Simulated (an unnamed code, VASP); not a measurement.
# Sr27HO27: VASP beside the unnamed code, part 2 of 2

Wanted: the spread between two codes on one cell, functional and k mesh.  The structure shown is the end of the VASP relaxation below.

VASP 6.6.1 and the unnamed code.

So far: The starting structure; VASP: relaxation, PBEsol.

## (3) the unnamed code: single point, PBEsol

Level of this step: the unnamed code beside VASP: Kohn-Sham DFT, plane waves, PBEsol (unnamed code).

The unnamed code runs on its default PAW (the set named soft_2) files.

The same cell, functional, mesh and smearing now go to the unnamed code, which takes its cutoff from its data sets.

Contents of input.yaml:

```yaml
crystal:
  lattice:
    - [0.0, 7.6989, 7.6989]
    - [7.6989, 0.0, 7.6989]
    - [7.6989, 7.6989, 0.0]
  atoms:
    - { symbol: Sr, position: [0.16875168, 0.16783265, 0.16814723] }
    - { symbol: Sr, position: [0.16672147, 0.16653264, 0.50006658] }
    - { symbol: Sr, position: [0.1683996, 0.16757255, 0.82910577], spin: 0.6 }
    - { symbol: Sr, position: [0.16675847, 0.49999995, 0.16669692] }
    - { symbol: Sr, position: [0.1666572, 0.50005639, 0.50010478] }
    - { symbol: Sr, position: [0.1669691, 0.50023696, 0.83314142] }
    - { symbol: Sr, position: [0.16830349, 0.82931533, 0.16777473] }
    - { symbol: Sr, position: [0.16711634, 0.83272224, 0.50067136] }
    - { symbol: Sr, position: [0.16682781, 0.83279868, 0.83304862] }
    - { symbol: Sr, position: [0.50050097, 0.16649906, 0.16661484] }
    - { symbol: Sr, position: [0.50050756, 0.16644249, 0.49976331] }
    - { symbol: Sr, position: [0.50075036, 0.16658171, 0.83283055] }
    - { symbol: Sr, position: [0.50043964, 0.49962136, 0.16667252] }
    - { symbol: Sr, position: [0.5001485, 0.49983317, 0.50011075] }
    - { symbol: Sr, position: [0.50025166, 0.49979085, 0.8331446] }
    - { symbol: Sr, position: [0.50086093, 0.83260305, 0.16684031] }
    - { symbol: Sr, position: [0.50020008, 0.83309539, 0.50000669] }
    - { symbol: Sr, position: [0.50106383, 0.83243769, 0.83269627] }
    - { symbol: Sr, position: [0.83091909, 0.16706591, 0.16752788], spin: 0.6 }
    - { symbol: Sr, position: [0.83328166, 0.16658877, 0.50032958] }
    - { symbol: Sr, position: [0.83302203, 0.16665611, 0.83296148] }
    - { symbol: Sr, position: [0.83325023, 0.50007573, 0.16689314] }
    - { symbol: Sr, position: [0.83324413, 0.49988043, 0.50015906] }
    - { symbol: Sr, position: [0.83334376, 0.50006322, 0.83317128] }
    - { symbol: Sr, position: [0.83299318, 0.83270379, 0.16693231] }
    - { symbol: Sr, position: [0.83328278, 0.83269664, 0.50053489] }
    - { symbol: Sr, position: [0.83342009, 0.83323679, 0.83325452] }
    - { symbol: O, position: [0.99766135, 0.99717201, 0.99767002] }
    - { symbol: O, position: [0.99833899, 0.99703228, 0.34042691] }
    - { symbol: O, position: [0.00023982, 2.901e-05, 0.66641375] }
    - { symbol: O, position: [0.99812339, 0.33990825, 0.99782787], spin: 0.6 }
    - { symbol: O, position: [0.00019199, 0.33331471, 0.33358761] }
    - { symbol: O, position: [2.602e-05, 0.33331225, 0.66648988] }
    - { symbol: O, position: [0.00014905, 0.66625979, 0.0001721] }
    - { symbol: O, position: [2.05e-06, 0.66597736, 0.33369401] }
    - { symbol: O, position: [0.00020605, 0.66635257, 0.6667709] }
    - { symbol: O, position: [0.34122179, 0.99679788, 0.99730085] }
    - { symbol: O, position: [0.3340418, 0.99968551, 0.3335982] }
    - { symbol: O, position: [0.33377245, 0.99964674, 0.66613045] }
    - { symbol: O, position: [0.33399771, 0.33333685, 0.99982741] }
    - { symbol: O, position: [0.33336392, 0.33326071, 0.33339831] }
    - { symbol: O, position: [0.33359195, 0.33331092, 0.66639925] }
    - { symbol: O, position: [0.33390461, 0.66577522, 0.99984002] }
    - { symbol: O, position: [0.33389249, 0.66582118, 0.33376395] }
    - { symbol: O, position: [0.33379246, 0.66632076, 0.66669137] }
    - { symbol: O, position: [0.66643013, 0.99999268, 0.00018804] }
    - { symbol: O, position: [0.66661434, 0.99963929, 0.33362906] }
    - { symbol: O, position: [0.66687397, 1.162e-05, 0.66623485] }
    - { symbol: O, position: [0.66676139, 0.33327187, 0.99991204] }
    - { symbol: O, position: [0.66667905, 0.33309977, 0.33344368] }
    - { symbol: O, position: [0.66676782, 0.33326475, 0.6664277] }
    - { symbol: O, position: [0.66696083, 0.66610666, 0.00014078] }
    - { symbol: O, position: [0.66669386, 0.666201, 0.33366588] }
    - { symbol: O, position: [0.66703955, 0.66615909, 0.66652477] }
    - { symbol: H, position: [0.08590542, 0.08350206, 0.08254898], spin: 0.6 }
hamiltonian:
  xc: pbesol
  pseudopotentials: { kind: paw }
magnetization:
  spin_polarized: true
kpoints:
  mp_grid: { grid: [2, 2, 2] }
scf:
  occupations: { method: gaussian, width: 0.05 }
  n_extra_bands: 20
output:
  forces: true
  eigenvalues: true
```

The run is started by

```
dft run input.yaml --threads 8 --pin off --max-ram 18432MiB --backend cpu --events-out ev --progress --plain --runs-dir out
```

Numbers of over 12 decimals in the logs are rounded to 6 here.

Log:

```text
Warning: the band count 237 (scf.n_extra_bands) hosts the net moment |M| = 2.4000 μB (N_el = 433) but caps the reachable moment at 2·n_bands − N_el = 41.0000 μB, below the 273 bands that the automatic rule leaves for it — a moment growing past the seed, or the majority channel's smearing tail, pins there with fewer empty majority states than that count leaves; raise or omit scf.n_extra_bands unless the cap is intended
scf.n_extra_bands = 20 over 217 filled bands (N_el = 433.0): the run solves 237 bands
Engine: dft, aarch64-unknown-linux-gnu
Pseudopotentials: kind: paw
Pseudopotential: Sr, paw, valence charge 10, recommended cutoff 420 eV (normal), Sr.paw
Pseudopotential: O, paw, valence charge 6, recommended cutoff 420 eV (normal), O.paw
Pseudopotential: H, paw, valence charge 1, recommended cutoff 420 eV (normal), H.paw
Functional definition: PBEsol
  exchange = pbesol_x
  correlation = pbesol_c
Crystal: 55 atoms, lattice volume = 912.675 Å³
Basis set: ecut = 420 eV, 17933 PW (Γ), exchange–correlation on 150×150×150 points (8 copies of the dense FFT grid, shifted against one another)
Bands: 237, of which v1, the nominal top of the filled ones, is band 217 counted from 1 (216 counted from 0)
Symmetry: 1 space group operations
Space group: P1 (ITA 1), of the structure as read, at distance tolerance 9.7e-5 Å
Magnetic group: BNS 1.1 (UNI 1), of the structure as read, at distance tolerance 9.7e-5 Å
k-points: 8
Non-local potential: Sr, projectors of the file, l = 0: 3, l = 1: 2, l = 2: 2
Non-local potential: O, projectors of the file, l = 0: 2, l = 1: 2, l = 2: 1
Non-local potential: H, projectors of the file, l = 0: 2, l = 1: 1
PAW form: soft (Blöchl's): semilocal exchange-correlation on the pseudo side does not see the compensation charge
PAW frozen core: Sr, regenerated for the run's functional, and the local potential with it (the file was generated under x = pbe(κ = 0.804, μ = 0.219515), c = pbe(β = 0.066725))
PAW frozen core: O, regenerated for the run's functional, and the local potential with it (the file was generated under x = pbe(κ = 0.804, μ = 0.219515), c = pbe(β = 0.066725))
PAW one-centre angular grid: Sr, 110 points (default); XC on 64 Gauss nodes
PAW one-centre angular grid: O, 110 points (default); XC on 64 Gauss nodes
PAW one-centre angular grid: H, 110 points (default); XC on 64 Gauss nodes
Initial density: superposition of atomic densities (chi_scale 0.1, normalization cell, long waves kept (reshape's long-wave potential 0.02 eV rms))
Starting moments: Σ|m| = 2.4 μB on 4 of 55 sites
Initial wavefunctions: pseudopotential atomic-orbital guess
Functional: x = pbesol(κ = 0.804, μ = 0.123457), c = pbesol(β = 0.046)
SCF iter   1: F=—  HF=-109543.828884 eV  |F-HF|=—  |Δ(HF+E_count)|=         —  Δρ=5.01e-2 (↑4.88e-2 ↓5.01e-2)  dr2=7.59e1  dr2_m=3.67e-1  M=1.000 μB ∫|m|=1.140 μB  β_m=0.30  ethr=3.10e-3  ⟨swp⟩=10.1  Hψ=20582  notcnv=0  defer=4
preconditioner: auto → Resta (q_TF=auto, 2.409 Å⁻¹)  ε∞=4.2  [insulator: Δε(μ)=0.268 eV  Ē_g=13.303 eV  σ=0.050 eV  W_gap=1.00  n_scr=180 (ndim 8)  ℏωp=23.9 eV  f_vac=0.000  D(μ)=0.00/eV (n_scr^D=0)  ε∞_Penn≈4.2]
spin=Collinear: Resta preconditioning applied to the charge; magnetization (m = ρ↑ − ρ↓) channel mixes plain (no charge-response kernel on spin).
SCF iter   2: F=—  HF=-109529.470710 eV  |F-HF|=—  |Δ(HF+E_count)|=    1.44e1  Δρ=1.69e-2 (↑1.56e-2 ↓1.69e-2)  dr2=9.66e0  dr2_m=2.01e-1  M=1.000 μB ∫|m|=1.111 μB  β_m=0.30  ethr=3.10e-3  ⟨swp⟩=3.4  Hψ=8573  notcnv=0  defer=228
SCF iter   3: F=—  HF=-109528.450352 eV  |F-HF|=—  |Δ(HF+E_count)|=    1.02e0  Δρ=1.04e-2 (↑9.57e-3 ↓1.04e-2)  dr2=4.08e0  dr2_m=1.10e-1  M=1.000 μB ∫|m|=1.097 μB  β_m=0.30  ethr=2.23e-3  ⟨swp⟩=2.0  Hψ=4746  notcnv=0  defer=228
SCF iter   4: F=—  HF=-109528.292213 eV  |F-HF|=—  |Δ(HF+E_count)|=   1.58e-1  Δρ=4.34e-3 (↑4.34e-3 ↓4.08e-3)  dr2=2.95e-1  dr2_m=6.22e-2  M=1.000 μB ∫|m|=1.083 μB  β_m=0.30  ethr=9.43e-4  ⟨swp⟩=3.0  Hψ=7218  notcnv=0  defer=228
SCF iter   5: F=—  HF=-109528.381000 eV  |F-HF|=—  |Δ(HF+E_count)|=   8.88e-2  Δρ=2.88e-3 (↑2.88e-3 ↓2.77e-3)  dr2=7.99e-2  dr2_m=3.50e-2  M=1.000 μB ∫|m|=1.077 μB  β_m=0.30  ethr=6.81e-5  ⟨swp⟩=2.0  Hψ=5980  notcnv=0  defer=228
SCF iter   6: F=—  HF=-109528.425388 eV  |F-HF|=—  |Δ(HF+E_count)|=   4.44e-2  Δρ=1.60e-3 (↑1.60e-3 ↓1.56e-3)  dr2=2.92e-3  dr2_m=1.97e-2  M=1.000 μB ∫|m|=1.073 μB  β_m=0.30  ethr=1.84e-5  ⟨swp⟩=2.0  Hψ=7121  notcnv=0  defer=228
SCF iter   7: F=—  HF=-109528.432198 eV  |F-HF|=—  |Δ(HF+E_count)|=   6.81e-3  Δρ=1.20e-3 (↑1.18e-3 ↓1.20e-3)  dr2=9.64e-4  dr2_m=1.14e-2  M=1.000 μB ∫|m|=1.071 μB  β_m=0.30  ethr=6.73e-7  ⟨swp⟩=2.0  Hψ=5572  notcnv=0  defer=228
Mixer restart at iter 7: flushing history
spin-set hold released at iteration 7 (site moments contracting): the magnetisation degrees of freedom join the quasi-Newton model from the next iteration; the mixer history was flushed
SCF iter   8: F=—  HF=-109528.435963 eV  |F-HF|=—  |Δ(HF+E_count)|=   3.77e-3  Δρ=9.22e-4 (↑9.00e-4 ↓9.22e-4)  dr2=5.58e-4  dr2_m=6.67e-3  M=1.000 μB ∫|m|=1.070 μB  β_m=0.65  ethr=2.23e-7  ⟨swp⟩=2.0  Hψ=6185  notcnv=0  defer=228
SCF iter   9: F=—  HF=-109528.441244 eV  |F-HF|=—  |Δ(HF+E_count)|=   5.28e-3  Δρ=1.14e-4 (↑1.14e-4 ↓9.30e-5)  dr2=8.72e-5  dr2_m=7.45e-5  M=1.000 μB ∫|m|=1.069 μB  β_m=0.82  ethr=1.29e-7  ⟨swp⟩=3.6  Hψ=8292  notcnv=0  defer=228
SCF iter  10: F=—  HF=-109528.440373 eV  |F-HF|=—  |Δ(HF+E_count)|=   8.71e-4  Δρ=8.91e-5 (↑6.82e-5 ↓8.91e-5)  dr2=1.68e-4  dr2_m=6.80e-6  M=1.000 μB ∫|m|=1.069 μB  β_m=0.67  ethr=2.01e-8  ⟨swp⟩=2.6  Hψ=7253  notcnv=0  defer=228
SCF iter  11: F=—  HF=-109528.440341 eV  |F-HF|=—  |Δ(HF+E_count)|=   3.17e-5  Δρ=1.75e-5 (↑1.75e-5 ↓8.78e-6)  dr2=2.64e-6  dr2_m=7.64e-7  M=1.000 μB ∫|m|=1.069 μB  β_m=0.77  ethr=2.01e-8  ⟨swp⟩=2.0  Hψ=6550  notcnv=0  defer=228
SCF iter  12: F=—  HF=-109528.440342 eV  |F-HF|=—  |Δ(HF+E_count)|=   9.00e-7  Δρ=8.99e-6 (↑4.51e-6 ↓8.99e-6)  dr2=1.50e-6  dr2_m=8.07e-8  M=1.000 μB ∫|m|=1.069 μB  β_m=0.71  ethr=6.10e-10  ⟨swp⟩=2.1  Hψ=6381  notcnv=0  defer=228
SCF iter  13: F=—  HF=-109528.440342 eV  |F-HF|=—  |Δ(HF+E_count)|=   1.77e-7  Δρ=3.28e-6 (↑3.05e-6 ↓3.28e-6)  dr2=2.47e-7  dr2_m=1.77e-8  M=1.000 μB ∫|m|=1.069 μB  β_m=0.71  ethr=3.47e-10  ⟨swp⟩=2.4  Hψ=6511  notcnv=0  defer=228
SCF iter  14: F=—  HF=-109528.440342 eV  |F-HF|=—  |Δ(HF+E_count)|=   2.79e-9  Δρ=1.11e-6 (↑9.52e-7 ↓1.11e-6)  dr2=2.62e-8  dr2_m=2.51e-9  M=1.000 μB ∫|m|=1.069 μB  β_m=0.85  ethr=2.31e-11  ⟨swp⟩=12.8  Hψ=20111  notcnv=0
SCF iter  15: F=-109528.440342 eV  HF=-109528.440342 eV  |F-HF|=6.62e-9  |Δ(HF+E_count)|=   3.57e-9  Δρ=5.57e-7 (↑4.61e-7 ↓5.57e-7)  dr2=8.24e-9  dr2_m=1.85e-10  M=1.000 μB ∫|m|=1.069 μB  ethr=6.05e-12  ⟨swp⟩=3.5  Hψ=9025  notcnv=0
SCF 1 converged in 15 iterations: F = -109528.440342 eV  dr2 = 8.24e-9
  greatest PAW one-centre occupation: 0.987 electrons in one spin orbital (limit 2), on the Sr atom at site 23 (counted from 0), in its partial waves of l = 0
SCF converged after 15 iterations
Magnetization: 1.0000 μB (217.0000 up, 216.0000 down)
Absolute magnetization: 1.0684 μB (∫|ρ↑−ρ↓|, with the PAW one-centre terms)
Spin contamination: 0.0029 ħ² per cell (⟨S²⟩ above its minimum at these occupations)
Per-site moments (μB) at R_I (Å): [(0.00400203, 0.926971), (2.4138725331750223e-5, 1.057494), (0.00398257, 0.929454), (2.3725658604925856e-5, 1.057297), (2.3415880458054177e-5, 1.057421), (0.00102232, 1.045566), (0.00391483, 0.932175), (0.0010021, 1.045082), (0.000960615, 1.045031), (2.3713211239038592e-5, 1.057331), (2.3318862026367784e-5, 1.056997), (0.00103758, 1.046083), (2.3013160839114045e-5, 1.057561), (2.0725 [...]
Free energy (F): -109528.440342 eV
Harris-Foulkes:  -109528.440342 eV  (|F-HF|=6.62e-9)
Internal energy: -109528.440342 eV  (E = F + TS)
E sigma→0 (E₀):  -109528.440342 eV
Fermi energy:    8.997878 eV
--- Per-component energies (eV) ---
  E_band       = -1569.708257
  E_kinetic    = 11412.382062
  E_local      = -23195.192087  (includes V_loc(G=0)·N_el)
  E_nonlocal   = 6800.895521
  E_hartree    = 6227.681166
  E_xc         = -6664.740968
  E_vxc        = -6968.405262  (∫ρ·V_xc dr)
  E_paw        = -75503.488808  (= ΣΔE_a)
  E_vpaw       = -2074.815361  (= ΣTr[D̂ρ^β])
  E_aug_tail   = 0.063904  (compensation charges beyond the density's cutoff)
  E_ewald      = -28610.621285
  E_core_change = 4.580154  (= ΣΔE_core)
  E_smearing   = -0.000000  (= −TS)
  E_closure    = 0.000000  (closes the sum)
  Σ components = -109528.440342   (vs F -109528.440342, Δ=0.00e0)
--- Forces (eV/Å), atoms counted from 1 ---
  atom   1  Sr    -0.00183753    -0.00770687    -0.00943263
  atom   2  Sr     0.00098931     0.00517333    -0.00331477
  atom   3  Sr     0.00584715     0.00302586    -0.00042315
  atom   4  Sr    -0.00364618    -0.00576594     0.00067460
  atom   5  Sr    -0.00379833     0.00581500    -0.00225010
  atom   6  Sr     0.00058259    -0.00229692     0.00255015
  atom   7  Sr     0.00494482    -0.00163996     0.00050459
  atom   8  Sr    -0.00154478    -0.00730439    -0.00313294
  atom   9  Sr    -0.00160047     0.00171628    -0.00141884
  atom  10  Sr    -0.00879992     0.00012093     0.00006866
  atom  11  Sr     0.00259982     0.00429550    -0.00232822
  atom  12  Sr    -0.00177051     0.00448815    -0.00074685
  atom  13  Sr    -0.00237215    -0.00012753     0.00702948
  atom  14  Sr    -0.00835857     0.00061209    -0.00164224
  atom  15  Sr     0.00378185     0.00521150    -0.00307277
  atom  16  Sr    -0.00370630    -0.00194915     0.00147672
  atom  17  Sr    -0.00140047     0.00106073    -0.00099456
  atom  18  Sr     0.01313761     0.00271105    -0.00044500
  atom  19  Sr     0.01034566    -0.00220282     0.00008129
  atom  20  Sr    -0.00021430     0.00350672    -0.00220156
  atom  21  Sr    -0.00490472     0.00770727    -0.00089256
  atom  22  Sr     0.00371581    -0.00277538     0.00448487
  atom  23  Sr    -0.00916621     0.00321837     0.00195698
  atom  24  Sr     0.00187935    -0.00428839     0.00255758
[...]
atom  48  O      0.00178840     0.00453433    -0.00914277
  atom  49  O     -0.00101909     0.00174208    -0.00608846
  atom  50  O     -0.00029024    -0.00134995     0.00005270
  atom  51  O      0.00833777     0.00076029     0.00432510
  atom  52  O      0.00315971    -0.00673917     0.00045005
  atom  53  O      0.00549903     0.00454331     0.00009010
  atom  54  O      0.00084762    -0.00623755    -0.00459935
  atom  55  H      0.00043825    -0.01047446    -0.02391832
  max |Σ_I F_I| component: 4.12e-6 eV/Å
--- Band table (eV; the first three rows and the last of 16) ---
  k-point 0 ↑: bands = [... 213 lower, 7.8091, 7.8092, 7.8092, 8.4835, 11.5334, 11.5348, 11.5364, 11.5542, ... 16 higher]
  k-point 1 ↑: bands = [... 213 lower, 7.4863, 7.4981, 7.4983, 8.5796, 11.8807, 11.8833, 11.8857, 11.9010, ... 16 higher]
  k-point 2 ↑: bands = [... 213 lower, 7.4855, 7.4987, 7.4989, 8.5805, 11.8796, 11.8846, 11.8865, 11.9005, ... 16 higher]
  k-point 7 ↓: bands = [... 213 lower, 7.5000, 7.5113, 7.5114, 9.4892, 11.8865, 11.8881, 11.8892, 11.9045, ... 16 higher]
```

Elapsed: 2.1 min, on 8 threads of Arm Neoverse N1, shared host; peak memory 7.9 GiB; 16 min of CPU time.

Reading the cycles: dr2 is the Hartree energy of the density residual (eV), the measure of convergence; HF is the Harris–Foulkes estimate of the energy, which meets the free energy F at convergence.

## (4) Side by side

Known differences besides the PAW data sets themselves: the cutoff is 420 eV in the unnamed code and 400 eV in VASP (PREC = Normal, projectors in real space); the unnamed code makes its cores anew for this functional, VASP keeps those of its PBE data sets; VASP leaves aspherical gradient terms in its spheres out (LASPH is not set), the unnamed code keeps them; site moments are counted in spheres of each program's own size. Total energies have different zeros and are not compared.

The two programs side by side:

```
              quantity  unnamed  VASP  difference
gap on the k mesh (eV)   0.782  0.776      +0.006
     total moment (μB)    1.00   1.00        0.00
    moment on H55 (μB)    0.41   0.23       +0.18
    moment on O37 (μB)    0.11   0.10       +0.01
    moment on O31 (μB)    0.11   0.10       +0.01
    moment on O29 (μB)    0.10   0.09       +0.01
    moment on O28 (μB)    0.10   0.09       +0.01
```

At this near-relaxed geometry the largest component of a force difference is 16 meV/Å.

## (5) Results

- difference in gap on the k mesh (single point, PBEsol): 0.0062 eV

The difference in gap on the k mesh is 0.0062 eV (single point, PBEsol), within the 0.08 eV picked in this series as the mark of a large difference. How closely two codes agree says nothing of how well the functional describes the real material.

[Lines on the potential files, build, host, timing and source positions are cut from VASP's logs without a mark.]

[Logs are printed without paths, hosts, clocks, repeated set-up lines and the standing remarks that a program may print on its own settings, such as how far it seeks lower states.]

[Hosts, paths, dates, database ids (printed as entryN), source tags and the programs' standing remarks are cut or masked in the printed files.]
